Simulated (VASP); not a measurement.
# BaHg (Pm-3m) in VASP: single point with PBEsol

Aim: the single point of BaHg with PBEsol.

Everything below comes from runs of VASP 6.6.1. Logs are shortened: lines on timing, memory, paths and dates and some standing lists are left out, and cuts for length are marked.

**1. The cell of the first run**

It takes space group Pm-3m (No. 221, cubic). The conventional cell has a = 4.179 Å, b = 4.179 Å, c = 4.179 Å, α = 90.00°, β = 90.00°, γ = 90.00°. Within 4.8 Å of Ba (site symmetry m-3m) lie 8 Hg at 3.62 Å and 6 Ba at 4.18 Å. Hg (site symmetry m-3m) has 8 Ba at 3.62 Å and 6 Hg at 4.18 Å within 4.8 Å.

**2. Single point, PBEsol**

INCAR reads:

```
SYSTEM = BaHg
PREC = Accurate
ENCUT = 520
EDIFF = 1E-6
ISMEAR = -1
SIGMA = 0.05
LREAL = .FALSE.
LASPH = .TRUE.
NELM = 100
ALGO = Normal
ISIF = 2
LWAVE = .FALSE.
LCHARG = .FALSE.
GGA = PS
NBANDS = 18
```

KPOINTS reads:

```
Automatic mesh
0
G
  6 6 6
  0 0 0
```

POSCAR reads:

```
BaHg
1.0
    4.1787600000      0.0000000000      0.0000000000
    0.0000000000      4.1787600000      0.0000000000
    0.0000000000      0.0000000000      4.1787600000
Ba Hg
1 1
Direct
    0.0000000000      0.0000000000      0.0000000000
    0.5000000000      0.5000000000      0.5000000000
```

Potentials or basis: VASP PAW PBE potentials, release 64 (Ba_sv, Hg).

On the command line:

```bash
$ cat potpaw_PBE.64/Ba_sv/POTCAR potpaw_PBE.64/Hg/POTCAR > POTCAR
$ mpirun -np 1 vasp_std > vasp.out
```

OUTCAR:

```text
SYSTEM = BaHg
   PREC = Accurate
   ENCUT = 520
   EDIFF = 1E-6
   ISMEAR = -1
   LREAL = .FALSE.
   LASPH = .TRUE.
   NELM = 100
   ISIF = 2
   GGA = PS

 ion  position               nearest neighbor table
   1  0.000  0.000  0.000-   2 3.62   2 3.62   2 3.62   2 3.62   2 3.62   2 3.62   2 3.62   2 3.62

   2  0.500  0.500  0.500-   1 3.62   1 3.62   1 3.62   1 3.62   1 3.62   1 3.62   1 3.62   1 3.62

  LATTYP: Found a simple cubic cell.
 ALAT       =     4.1787600000

  Lattice vectors:

 A1 = (   4.1787600000,   0.0000000000,   0.0000000000)
 A2 = (   0.0000000000,   4.1787600000,   0.0000000000)
 A3 = (   0.0000000000,   0.0000000000,   4.1787600000)

Analysis of symmetry for initial positions (statically):
=====================================================================
 Subroutine PRICEL returns:
 Original cell was already a primitive cell.

 Routine SETGRP: Setting up the symmetry group for a
 simple cubic supercell.

 Subroutine GETGRP returns: Found 48 space group operations
 (whereof 48 operations were pure point group operations)
 out of a pool of 48 trial point group operations.

The static configuration has the point symmetry O_h .

Analysis of symmetry for dynamics (positions and initial velocities):
=====================================================================
 Subroutine PRICEL returns:
 Original cell was already a primitive cell.

 Routine SETGRP: Setting up the symmetry group for a
 simple cubic supercell.

 Subroutine GETGRP returns: Found 48 space group operations
 (whereof 48 operations were pure point group operations)
 out of a pool of 48 trial point group operations.

The dynamic configuration has the point symmetry O_h .

 Subroutine INISYM returns: Found 48 space group operations
 (whereof 48 operations are pure point group operations),
 and found     1 'primitive' translations

----------------------------------------------------------------------------------------

                                     Primitive cell

  volume of cell :      72.9697

  direct lattice vectors                    reciprocal lattice vectors
     4.178760000  0.000000000  0.000000000     0.239305440  0.000000000  0.000000000
     0.000000000  4.178760000  0.000000000     0.000000000  0.239305440  0.000000000
     0.000000000  0.000000000  4.178760000     0.000000000  0.000000000  0.239305440

  length of vectors
[... 72 lines left out ...]
   LNONCOLLINEAR =      F non collinear calculations
   LSORBIT =      F    spin-orbit coupling
   LASPH  =      T    aspherical Exc in radial PAW
   ENCUT  =  520.0 eV  38.22 Ry    6.18 a.u.   7.77  7.77  7.77*2*pi/ulx,y,z
   NELM   =    100;   NELMIN=  2; NELMDL= -5     # of ELM steps
   EDIFF  = 0.1E-05   stopping-criterion for ELM
   LREAL  =      F    real-space projection
   EDIFFG = 0.1E-04   stopping-criterion for IOM
   NSW    =      0    number of steps for IOM
   IBRION =     -1    ionic relax: 0-MD 1-quasi-New 2-CG
   NFREE  =      0    steps in history (QN), initial steepest desc. (CG)
   ISIF   =      2    stress and relaxation
   ISYM   =      2    0-nonsym 1-usesym 2-fastsym
   POTIM  = 0.5000    time-step for ionic-motion
   TEBEG  =    0.0;   TEEND  =   0.0 temperature during run
   PSTRESS=    0.0 pullay stress
   NELECT =      22.0000    total number of electrons
   NUPDOWN=      -1.0000    fix difference up-down
   EMIN   =  10.00;   EMAX   =-10.00  energy-range for DOS
   EFERMI =   0.00;   METHOD = LEGACY
   ISMEAR =    -1;   SIGMA  =   0.05  broadening in eV -4-tet -1-fermi 0-gaus
   EFERMI_NEDOS =   21; number of points for ismear=-14 and -15
   IALGO  =     38    algorithm
   IMIX   =      4    mixing-type and parameters
     AMIX     =   0.40;   BMIX     =  1.00
     AMIX_MAG =   1.60;   BMIX_MAG =  1.00
  volume/ion in A,a.u.               =      36.48       246.21
  Fermi-wavevector in a.u.,A,eV,Ry     =   1.097745  2.074438 16.395632  1.205045
  Thomas-Fermi vector in A             =   2.234111
   LORBIT       =      0    0 simple, 1 ext, 2 COOP (PROOUT), +10 PAW based schemes
   GGA     = PS    functional components
   LHFCALC =     F    Hartree Fock is set to
   AEXX    =    0.0000 exact exchange contribution
   IVDW    =     0    specifies the selected vdW correction
   LEPSILON=     F    determine dielectric tensor
   LRPA    =     F    only Hartree local field effects (RPA)
 non-spin polarized calculation
  energy-cutoff  :      520.00
  volume of cell :       72.97
 maximum number of plane-waves:      1984
 NGX is ok and might be reduce to    32
   NGX = 15   NGY = 15   NGZ = 15

 number of electron      21.9999999 magnetization

 Free energy of the ion-electron system (eV)
  ---------------------------------------------------
  ext. energy  EPLUGINS =         0.00000000
  ---------------------------------------------------
  free energy    TOTEN  =        -3.83884519 eV

  energy without entropy =       -3.83055422  energy(sigma->0) =       -3.83469970

 E-fermi :   2.4466     XC(G=0):  -9.2233

 val. band max:        2.2254911531   @ k =   0.3333   0.3333   0.1667
 cond. band min:       2.4495916348   @ k =   0.5000   0.5000   0.1667
 fundamental gap:      0.2241004817
 Fermi energy:         2.4465840782

 k-point     1 :       0.0000    0.0000    0.0000
  band No.  band energies     occupation
      1     -25.9491      2.00000
      2     -10.9492      2.00000
      3     -10.9492      2.00000
      4     -10.9492      2.00000
      5      -4.7103      2.00000
      6      -4.7103      2.00000
[... 397 lines left out ...]
      5      -4.5092      2.00000
      6      -4.5092      2.00000
[... 10 lines left out ...]
     17       8.6975      0.00000
     18       8.6975      0.00000

------------------------ aborting loop because EDIFF is reached ----------------------------------------

  FORCE on cell =-STRESS in cart. coord.  units (eV):
  Direction    XX          YY          ZZ          XY          YZ          ZX
  --------------------------------------------------------------------------------------
  -------------------------------------------------------------------------------------
  Total       -0.5391115     -0.5391115     -0.5391115      0.0000000      0.0000000     -0.0000000
  in kB      -11.8371434    -11.8371434    -11.8371434      0.0000000      0.0000000     -0.0000000
  external PRESSURE =     -11.8371434 kB  Pullay stress =       0.0000000 kB

 VOLUME and BASIS-vectors are now :
 -----------------------------------------------------------------------------
  energy-cutoff  :      520.00
  volume of cell :       72.97
      direct lattice vectors                 reciprocal lattice vectors
     4.178760000  0.000000000  0.000000000     0.239305440  0.000000000  0.000000000
     0.000000000  4.178760000  0.000000000     0.000000000  0.239305440  0.000000000
     0.000000000  0.000000000  4.178760000     0.000000000  0.000000000  0.239305440

 POSITION                                       TOTAL-FORCE (eV/Angst)
 -----------------------------------------------------------------------------------
      0.00000      0.00000      0.00000         0.000000      0.000000      0.000000
      2.08938      2.08938      2.08938         0.000000      0.000000      0.000000
 -----------------------------------------------------------------------------------
    total drift:                                0.000000      0.000000     -0.000000

  FREE ENERGIE OF THE ION-ELECTRON SYSTEM (eV)
  ---------------------------------------------------
  free  energy   TOTEN  =        -3.8388451861 eV

  energy  without entropy=       -3.8305542195  energy(sigma->0) =       -3.83469970
```

OSZICAR:

```text
N       E                     dE             d eps       ncg     rms          rms(c)
DAV:   1     0.145230484228E+03    0.14523E+03   -0.10228E+04   720   0.110E+03
DAV:   2     0.271001737380E+01   -0.14252E+03   -0.13600E+03   838   0.251E+02
DAV:   3    -0.400942340546E+01   -0.67194E+01   -0.66546E+01   950   0.542E+01
DAV:   4    -0.410258042760E+01   -0.93157E-01   -0.93100E-01   856   0.511E+00
DAV:   5    -0.410473612184E+01   -0.21557E-02   -0.21552E-02   934   0.625E-01    0.370E+00
DAV:   6    -0.385009028645E+01    0.25465E+00   -0.84361E-01   768   0.652E+00    0.193E+00
DAV:   7    -0.384179916448E+01    0.82911E-02   -0.42992E-02   814   0.114E+00    0.118E+00
DAV:   8    -0.383882684924E+01    0.29723E-02   -0.59795E-03   800   0.741E-01    0.129E-01
DAV:   9    -0.383882287839E+01    0.39708E-05   -0.33499E-04   896   0.137E-01    0.458E-02
DAV:  10    -0.383884238187E+01   -0.19503E-04   -0.50426E-05   968   0.475E-02    0.828E-03
DAV:  11    -0.383884529829E+01   -0.29164E-05   -0.60924E-06   784   0.141E-02    0.335E-03
DAV:  12    -0.383884518606E+01    0.11223E-06   -0.72460E-07   478   0.539E-03
   1 F= -.38388452E+01 E0= -.38346997E+01  d E =-.829097E-02
```

Wall time 35 s (1 thread of AMD EPYC 7R43 (Zen 3), shared host); peak memory 0.15 GiB.

What came out:

| Property | Result |
| --- | --- |
| Free energy | -3.8388 eV |
| Pressure | -1.2 GPa |
| Band gap on the k mesh | zero (band 11 reaches 3.30 eV, above the bottom of band 12 at 1.26 eV) |

Caveat: the PAW data sets were made with another functional, which shifts forces and pressure a little; spin-orbit coupling is left out, which moves the levels of the heavy elements.
